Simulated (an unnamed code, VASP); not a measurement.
# Cross-check of C3N4 between VASP and the unnamed code, part 2 of 2

Wanted: the spread between two codes on one cell, functional and k mesh. Of the first pair: The structure shown is the start of the unnamed-code relaxation below; VASP solves that cell, so the two are compared at the walk's first step.

VASP 6.6.1 and the unnamed code.

So far: The structure; the unnamed code: relaxation, r2SCAN with D3(BJ).

**3. VASP: single point, r2SCAN with D3(BJ), start cell, pair 1**

Level of this step: r2SCAN with D3(BJ); plane waves and PAW (N, C) (VASP).

The same cell, functional, mesh and smearing now go to VASP, with its own data sets.

Lines of VASP's logs that name or quote its potential files are left out.

INCAR reads:

```
SYSTEM = C3N4
PREC = Accurate
ENCUT = 580
EDIFF = 1E-06
NELM = 120
ISMEAR = -1
SIGMA = 0.02
LREAL = .FALSE.
ALGO = Normal
METAGGA = R2SCAN
IVDW = 12
VDW_S6 = 1
VDW_S8 = 0.78981345
VDW_A1 = 0.49484001
VDW_A2 = 5.73083694
LASPH = .TRUE.
NBANDS = 46
LORBIT = 11
LWAVE = .FALSE.
LCHARG = .FALSE.
ISIF = 2
GGA_COMPAT = .FALSE.
EFERMI = MIDGAP
LMIXTAU = .TRUE.
KPAR = 4
```

POSCAR reads:

```
C3N4
1.0
    4.7844340000      0.0000000000      0.0000000000
   -2.3922170000      4.1434410000      0.0000000000
    0.0000000000      0.0000000000     18.5800170000
N C
8 6
Direct
    0.5034709999      0.4965289461      0.5963405200
    0.5034709999      0.0069419998      0.5963405200
    0.9930579462      0.4965289461      0.5963405200
    0.9999999820      0.9999999640      0.5957418123
    0.8368043332      0.1631956128      0.4042581877
    0.8368043332      0.6736086665      0.4042581877
    0.3263912795      0.1631956128      0.4042581877
    0.3333333153      0.6666666307      0.4036594800
    0.3528405676      0.1764202568      0.5962502618
    0.8235796892      0.1764202568      0.5962502618
    0.8235796892      0.6471593784      0.5962502618
    0.6861739010      0.8430869235      0.4041679294
    0.1569130225      0.8430869235      0.4041679294
    0.1569130225      0.3138260450      0.4041679294
```

KPOINTS reads:

```
Automatic mesh
0
Gamma
6 6 1
0 0 0
```

Potentials, in the order of the species: N and C (PBE family, release 64).

On the command line:

```
> mpirun -np 4 vasp_std
```

Numbers of over 12 decimals in the logs are rounded to 6 here.

The program printed:

```text
[banner, memory and clock lines left out]
running    4 mpi-ranks, on    1 nodes
 distrk:  each k-point on    1 cores,    4 groups
 distr:  one band on    1 cores,    1 groups

 POSCAR found type information on POSCAR N C
 POSCAR found :  2 types and      14 ions
|                                                                             |
|               ----> ADVICE to this user running VASP <----                  |
|                                                                             |
|     You enforced a specific xc type in the INCAR file but a different       |
|     [... a line on the potential file left out ...]
|     I HOPE YOU KNOW WHAT YOU ARE DOING!                                     |
|                                                                             |

 LDA part: xc-table for (None), standard interpolation
 POSCAR, INCAR and KPOINTS ok, starting setup
 FFT: planning ... GRIDC
 FFT: planning ... GRID_SOFT
 FFT: planning ... GRID
 WAVECAR not read
 entering main loop
       N       E                     dE             d eps       ncg     rms          rms(c)
DAV:   1     0.554144509806E+03    0.55414E+03   -0.29759E+04   652   0.126E+03
DAV:   2    -0.766091271037E+02   -0.63075E+03   -0.59442E+03   938   0.301E+02
DAV:   3    -0.155909563414E+03   -0.79300E+02   -0.78504E+02   776   0.114E+02
DAV:   4    -0.157781113675E+03   -0.18716E+01   -0.18608E+01   856   0.212E+01
DAV:   5    -0.157837785050E+03   -0.56671E-01   -0.56602E-01   852   0.289E+00    0.191E+01
DAV:   6    -0.139348189277E+03    0.18490E+02   -0.15352E+01   752   0.203E+01    0.111E+01
DAV:   7    -0.133092966248E+03    0.62552E+01   -0.29284E+00   800   0.939E+00    0.574E+00
DAV:   8    -0.138255399731E+03   -0.51624E+01   -0.23838E+00   794   0.934E+00    0.368E+00
DAV:   9    -0.137036185546E+03    0.12192E+01   -0.24132E-01   808   0.319E+00    0.201E+00
DAV:  10    -0.134691464965E+03    0.23447E+01   -0.16408E-01   780   0.280E+00    0.901E-01
DAV:  11    -0.130250127301E+03    0.44413E+01   -0.45704E-01   794   0.436E+00    0.298E-01
DAV:  12    -0.130011310604E+03    0.23882E+00   -0.44723E-02   784   0.164E+00    0.233E-01
DAV:  13    -0.129776070072E+03    0.23524E+00   -0.12454E-02   824   0.767E-01    0.155E-01
DAV:  14    -0.128246166418E+03    0.15299E+01   -0.46263E-01   768   0.400E+00    0.232E-01
[...]
DAV:  51    -0.127839606376E+03   -0.39895E-04   -0.28351E-06   572   0.118E-02    0.545E-04
DAV:  52    -0.127839604488E+03    0.18885E-05   -0.22574E-07   480   0.415E-03    0.529E-04
DAV:  53    -0.127839614612E+03   -0.10124E-04   -0.90352E-07   466   0.747E-03    0.556E-04
DAV:  54    -0.127839619730E+03   -0.51176E-05   -0.49792E-07   456   0.542E-03    0.605E-04
DAV:  55    -0.127839621373E+03   -0.16438E-05   -0.29180E-07   456   0.435E-03    0.621E-04
DAV:  56    -0.127839618928E+03    0.24455E-05   -0.40907E-07   456   0.501E-03    0.445E-04
DAV:  57    -0.127839620914E+03   -0.19866E-05   -0.32484E-07   456   0.437E-03    0.358E-04
DAV:  58    -0.127839620237E+03    0.67782E-06   -0.16426E-07   456   0.322E-03
   1 F= -.12842016E+03 E0= -.12842016E+03  d E =-.270062E-21
```

Parts of OUTCAR (step 3):

```text
ion  position               nearest neighbor table
   1  0.503  0.497  0.596-   9 1.33  11 1.33
   2  0.503  0.007  0.596-  10 1.33   9 1.33
   3  0.993  0.497  0.596-  10 1.33  11 1.33
   4  1.000  1.000  0.596-  11 1.46  10 1.46   9 1.46
   5  0.837  0.163  0.404-  12 1.33  14 1.33
   6  0.837  0.674  0.404-  12 1.33  13 1.33
   7  0.326  0.163  0.404-  13 1.33  14 1.33
   8  0.333  0.667  0.404-  14 1.46  13 1.46  12 1.46
   9  0.353  0.176  0.596-   1 1.33   2 1.33   4 1.46
  10  0.824  0.176  0.596-   3 1.33   2 1.33   4 1.46
  11  0.824  0.647  0.596-   3 1.33   1 1.33   4 1.46
  12  0.686  0.843  0.404-   5 1.33   6 1.33   8 1.46
  13  0.157  0.843  0.404-   7 1.33   6 1.33   8 1.46
  14  0.157  0.314  0.404-   7 1.33   5 1.33   8 1.46

  LATTYP: Found a hexagonal cell.
 ALAT       =     4.7844340000
 C/A-ratio  =     3.8834305165

 Subroutine GETGRP returns: Found  6 space group operations
 (whereof  6 operations were pure point group operations)

The static configuration has the point symmetry C_3v.

 Found      7 irreducible k-points:

   k-points           NKPTS =      7   k-points in BZ     NKDIM =      7   number of bands    NBANDS=     46

   dimension x,y,z NGX =    40 NGY =   40 NGZ =  150
   dimension x,y,z NGXF=    80 NGYF=   80 NGZF=  300

   ENCUT  =  580.0 eV  42.63 Ry    6.53 a.u.   9.40  9.40 36.49*2*pi/ulx,y,z

   NELECT =      64.0000    total number of electrons

 k-points in reciprocal lattice and weights: Automatic mesh
   0.00000000  0.00000000  0.00000000       0.028
   0.16666667  0.00000000  0.00000000       0.167
   0.33333333  0.00000000  0.00000000       0.167
   0.50000000  0.00000000  0.00000000       0.083
   0.16666667  0.16666667  0.00000000       0.167
   0.33333333  0.16666667  0.00000000       0.333
   0.33333333  0.33333333  0.00000000       0.056

 average (electrostatic) potential at core
       1 -73.6199       2 -73.6199       3 -73.6199       4 -75.8054       5 -73.6375
       6 -73.6375       7 -73.6375       8 -75.7830       9 -61.3234      10 -61.3234
      11 -61.3234      12 -61.3334      13 -61.3334      14 -61.3334

 E-fermi :  -0.9773

 k-point     1 :       0.0000    0.0000    0.0000
  band No.  band energies     occupation
    ...
     28      -4.5487      2.00000
     29      -1.9436      2.00000
     30      -1.9436      2.00000
     31      -1.9256      2.00000
     32      -1.9256      2.00000
     33      -0.0291      0.00000
     34      -0.0291      0.00000
     35       0.1610      0.00000
     36       0.1610      0.00000
     37       2.3294      0.00000
    ...

 k-point     2 :       0.1667    0.0000    0.0000
  band No.  band energies     occupation
    ...
     28      -4.2428      2.00000
     29      -2.5078      2.00000
     30      -2.4915      2.00000
     31      -2.0586      2.00000
     32      -2.0409      2.00000
     33       0.1646      0.00000
     34       0.3558      0.00000
     35       0.4897      0.00000
     36       0.6833      0.00000
     37       2.5774      0.00000
    ...

 k-point     3 :       0.3333    0.0000    0.0000
  band No.  band energies     occupation
    ...
     28      -4.0710      2.00000
     29      -3.8952      2.00000
     30      -3.8804      2.00000
     31      -2.2942      2.00000
     32      -2.2776      2.00000
     33       0.5775      0.00000
     34       0.7442      0.00000
     35       1.6253      0.00000
     36       1.7768      0.00000
     37       3.2823      0.00000
    ...

 Edisp (eV)   -0.58054

  Total      -4.80699    -4.80699    -1.04637    -0.00000     0.00000     0.00000
  in kB     -20.90962   -20.90961    -4.55153    -0.00000     0.00000     0.00000
  external pressure =      -15.46 kB  Pullay stress =        0.00 kB

  energy-cutoff  :      580.00
  volume of cell :      368.33
      direct lattice vectors                 reciprocal lattice vectors
     4.784434000  0.000000000  0.000000000     0.209011139  0.120672649  0.000000000
    -2.392217000  4.143441000  0.000000000     0.000000000  0.241345297  0.000000000
     0.000000000  0.000000000 18.580017000     0.000000000  0.000000000  0.053821264

 POSITION                                       TOTAL-FORCE (eV/Angst)
 -----------------------------------------------------------------------------------
      1.22102      2.05734     11.08002         0.197600     -0.114084     -0.048448
      2.39222      0.02876     11.08002        -0.000000      0.228169     -0.048448
      3.56342      2.05734     11.08002        -0.197600     -0.114084     -0.048448
      2.39222      4.14344     11.06889         0.000000     -0.000000      0.036072
      3.61324      0.67619      7.51112         0.184108     -0.106295      0.011762
      2.39222      2.79106      7.51112         0.000000      0.212590      0.011762
      1.17120      0.67619      7.51112        -0.184108     -0.106295      0.011762
     -0.00000      2.76229      7.50000         0.000000     -0.000000      0.071978
      1.26611      0.73099     11.07834         0.249247      0.143903     -0.043716
      3.51833      0.73099     11.07834        -0.249247      0.143903     -0.043716
      2.39222      2.68147     11.07834        -0.000000     -0.287805     -0.043716
      1.26611      3.49328      7.50945         0.143506      0.082853      0.044385
     -1.26611      3.49328      7.50945        -0.143506      0.082853      0.044385
      0.00000      1.30032      7.50945        -0.000000     -0.165707      0.044385
 -----------------------------------------------------------------------------------
    total drift:                                0.000002      0.000797      0.000252

  FREE ENERGIE OF THE ION-ELECTRON SYSTEM (eV)
  ---------------------------------------------------
  free  energy   TOTEN  =      -128.4201627901 eV

  energy  without entropy=     -128.4201627901  energy(sigma->0) =     -128.42016279

 total charge
# of ion       s       p       d       tot
------------------------------------------
    1        1.274   2.709   0.000   3.983
    2        1.274   2.709   0.000   3.983
    3        1.274   2.709   0.000   3.983
    4        1.205   2.692   0.000   3.897
    5        1.274   2.709   0.000   3.983
    6        1.274   2.709   0.000   3.983
    7        1.274   2.709   0.000   3.983
    8        1.205   2.691   0.000   3.896
    9        0.855   1.697   0.000   2.553
   10        0.855   1.697   0.000   2.553
   11        0.855   1.697   0.000   2.553
   12        0.855   1.697   0.000   2.553
   13        0.855   1.697   0.000   2.553
   14        0.855   1.697   0.000   2.553
--------------------------------------------------
tot         15.186  31.820   0.000  47.006

[... 3 further parts left out ...]
```

**4. Comparison**

Known differences besides the potentials themselves: VASP keeps PBE cores, the unnamed code makes them for the functional; the cutoff is 500 eV in the unnamed code and 580 eV in VASP. Total energies have different zeros and are not compared.

Forces on 9 of the 14 atoms, those with the largest forces and the largest differences (eV/Å; atoms numbered as in POSCAR):

```csv
atom,"unnamed code x, y, z","VASP x, y, z"
N1,"0.306, -0.176, -0.049","0.198, -0.114, -0.048"
N2,"0.000, 0.353, -0.049","0.000, 0.228, -0.048"
N3,"-0.306, -0.176, -0.049","-0.198, -0.114, -0.048"
N5,"0.293, -0.169, 0.011","0.184, -0.106, 0.012"
N6,"0.000, 0.338, 0.011","0.000, 0.213, 0.012"
N7,"-0.293, -0.169, 0.011","-0.184, -0.106, 0.012"
C9,"0.350, 0.202, -0.044","0.249, 0.144, -0.044"
C10,"-0.350, 0.202, -0.044","-0.249, 0.144, -0.044"
C11,"0.000, -0.404, -0.044","0.000, -0.288, -0.044"
```

The forces differ by 65 meV/Å r.m.s., which is 52.1 % of the r.m.s. force of 0.124 eV/Å (both taken over all components). Where the cell holds vacuum, a pressure given here is an average over it and none of the material.

**5. The unnamed code: relaxation, r2SCAN with D3(BJ)**

This run makes the geometry at which the two programs are then compared.

The structure compared here is the end of the unnamed-code relaxation.

This is the run of step 2 again, met here at its other cell.

**6. VASP: single point, r2SCAN with D3(BJ), cell relaxed in part, pair 2**

The same cell, functional, mesh and smearing now go to VASP, with its own data sets.

INCAR, as its differences from that of step 3:

```diff
@@ -2,3 +2,3 @@
 PREC = Accurate
-ENCUT = 580
+ENCUT = 660
 EDIFF = 1E-06
```

POSCAR reads:

```
C3N4
1.0
    4.7539098020      0.0000000000      0.0000000000
   -2.3769549010      4.1170066559      0.0000000000
    0.0000000000      0.0000000000     18.5800174523
N C
8 6
Direct
    0.5035100379      0.4964899621      0.5856330864
    0.5035100379      0.0070200756      0.5856330864
    0.9929799244      0.4964899621      0.5856330864
    0.0000000000      1.0000000000      0.5853462930
    0.8368015922      0.1631984078      0.4148287537
    0.8368015922      0.6736031844      0.4148287537
    0.3263968156      0.1631984078      0.4148287537
    0.3333333334      0.6666666666      0.4144887938
    0.3533935657      0.1766967828      0.5856005282
    0.8233032172      0.1766967828      0.5856005282
    0.8233032172      0.6466064343      0.5856005282
    0.6860981066      0.8430490533      0.4148099131
    0.1569509467      0.8430490533      0.4148099131
    0.1569509467      0.3139018934      0.4148099131
```

KPOINTS is that of step 3.

On the command line:

```
> mpirun -np 4 vasp_std
```

The program printed:

```text
[banner, memory and clock lines left out]
running    4 mpi-ranks, on    1 nodes
[...]
[... a notice as in an earlier step ...]

 LDA part: xc-table for (None), standard interpolation
 POSCAR, INCAR and KPOINTS ok, starting setup
[...]
entering main loop
       N       E                     dE             d eps       ncg     rms          rms(c)
DAV:   1     0.612517141121E+03    0.61252E+03   -0.31440E+04   644   0.139E+03
DAV:   2    -0.676804600767E+02   -0.68020E+03   -0.63717E+03   938   0.318E+02
DAV:   3    -0.155869575275E+03   -0.88189E+02   -0.87417E+02   776   0.125E+02
DAV:   4    -0.157921687277E+03   -0.20521E+01   -0.20410E+01   864   0.229E+01
[...]
DAV:  42    -0.127902158902E+03    0.58292E-05   -0.40742E-08   568   0.190E-03    0.814E-03
DAV:  43    -0.127902163272E+03   -0.43701E-05   -0.27062E-07   468   0.444E-03    0.808E-03
DAV:  44    -0.127902163735E+03   -0.46275E-06   -0.97729E-06   580   0.276E-02
   1 F= -.12852393E+03 E0= -.12852393E+03  d E =-.104714E-20
```

OUTCAR, selected parts (step 6):

```text
 Edisp (eV)   -0.62176

  Total       1.22873     1.22873    -0.30695    -0.00000     0.00000     0.00000
  in kB       5.41361     5.41361    -1.35237    -0.00000     0.00000     0.00000
  external pressure =        3.16 kB  Pullay stress =        0.00 kB

 POSITION                                       TOTAL-FORCE (eV/Angst)
 -----------------------------------------------------------------------------------
      1.21351      2.04405     10.88107        -0.120592      0.069624      0.000659
      2.37695      0.02890     10.88107         0.000000     -0.139247      0.000659
      3.54040      2.04405     10.88107         0.120592      0.069624      0.000659
      0.00000      0.00000     10.87574         0.000000     -0.000000     -0.000829
      3.59016      0.67189      7.70753        -0.119334      0.068898      0.000184
      2.37695      2.77323      7.70753        -0.000000     -0.137795      0.000184
      1.16375      0.67189      7.70753         0.119334      0.068898      0.000184
      0.00000      2.74467      7.70121         0.000000     -0.000000     -0.000515
      1.26000      0.72746     10.88047        -0.114496     -0.066105     -0.000260
      3.49391      0.72746     10.88047         0.114496     -0.066105     -0.000260
      2.37695      2.66208     10.88047         0.000000      0.132209     -0.000260
      1.25776      3.47084      7.70718        -0.113910     -0.065766     -0.000135
     -1.25776      3.47084      7.70718         0.113910     -0.065766     -0.000135
      0.00000      1.29234      7.70718         0.000000      0.131531     -0.000135
 -----------------------------------------------------------------------------------
    total drift:                                0.000001     -0.000000      0.001738

  FREE ENERGIE OF THE ION-ELECTRON SYSTEM (eV)
  ---------------------------------------------------
  free  energy   TOTEN  =      -128.5239264394 eV

  energy  without entropy=     -128.5239264394  energy(sigma->0) =     -128.52392644

[... 1 part as in an earlier step ...]

[... 2 further parts left out ...]
[key lines of the parts left out:]
E-fermi :  -0.9011
```

**7. Side by side**

What differs besides the data sets and the points named for the pairs above, as far as they apply: the cutoff is 500 eV in the unnamed code and 660 eV in VASP; the unnamed code's pressure holds a Pulay correction, VASP's none. Total energies have different zeros and are not compared.

The two programs side by side:

| quantity | unnamed code | VASP | difference |
| --- | --- | --- | --- |
| pressure (GPa) | 0.00 | 0.32 | -0.31 |
| gap on the k mesh (eV) | 1.878 | 1.841 | +0.037 |

Forces on 7 of the 14 atoms, those with the largest forces and the largest differences (eV/Å; atoms numbered as in POSCAR):

```csv
atom,"unnamed code x, y, z","VASP x, y, z"
N1,"0.000, 0.000, 0.000","-0.121, 0.070, 0.001"
N2,"0.000, 0.000, 0.000","0.000, -0.139, 0.001"
N3,"0.000, 0.000, 0.000","0.121, 0.070, 0.001"
N5,"0.000, 0.000, 0.000","-0.119, 0.069, 0.000"
N6,"0.000, 0.000, 0.000","0.000, -0.138, 0.000"
N7,"0.000, 0.000, 0.000","0.119, 0.069, 0.000"
C11,"0.000, 0.000, -0.001","0.000, 0.132, 0.000"
```

The forces differ by 72 meV/Å r.m.s., where the r.m.s. force is 0.000 eV/Å in the unnamed code and 0.072 eV/Å in VASP: the atoms lie near their places of rest in the unnamed code, so a percentage would say little (all taken over all components). A gap on the mesh is an upper bound, since the band edges may lie between its points. Where the cell holds vacuum, a pressure given here is an average over it and none of the material.

**8. What came out**

- r.m.s. force difference (single point, r2SCAN with D3(BJ), start cell, pair 1): 65 meV/Å
- r.m.s. force difference (single point, r2SCAN with D3(BJ), cell relaxed in part, pair 2): 72 meV/Å

What this shows: The r.m.s. force difference is 72 meV/Å (single point, r2SCAN with D3(BJ), cell relaxed in part, pair 2), beyond the 12 meV/Å picked in this series as the mark of a large difference. What causes the difference of the single point, r2SCAN with D3(BJ), start cell, pair 1 pair stays open here. What causes the difference of the single point, r2SCAN with D3(BJ), cell relaxed in part, pair 2 pair stays open here. How closely two codes agree says nothing of how well the functional describes the real material.

[Lines on the potential files, build, host, timing and source positions are cut from VASP's logs without a mark.]

[Logs are printed without paths, hosts, clocks, repeated set-up lines and the standing remarks that a program may print on its own settings, such as how far it seeks lower states.]

[Hosts, paths, dates, database ids (printed as entryN), source tags and the programs' standing remarks are cut or masked in the printed files.]

[VASP runs that did not converge can be left out without a line of their own.]
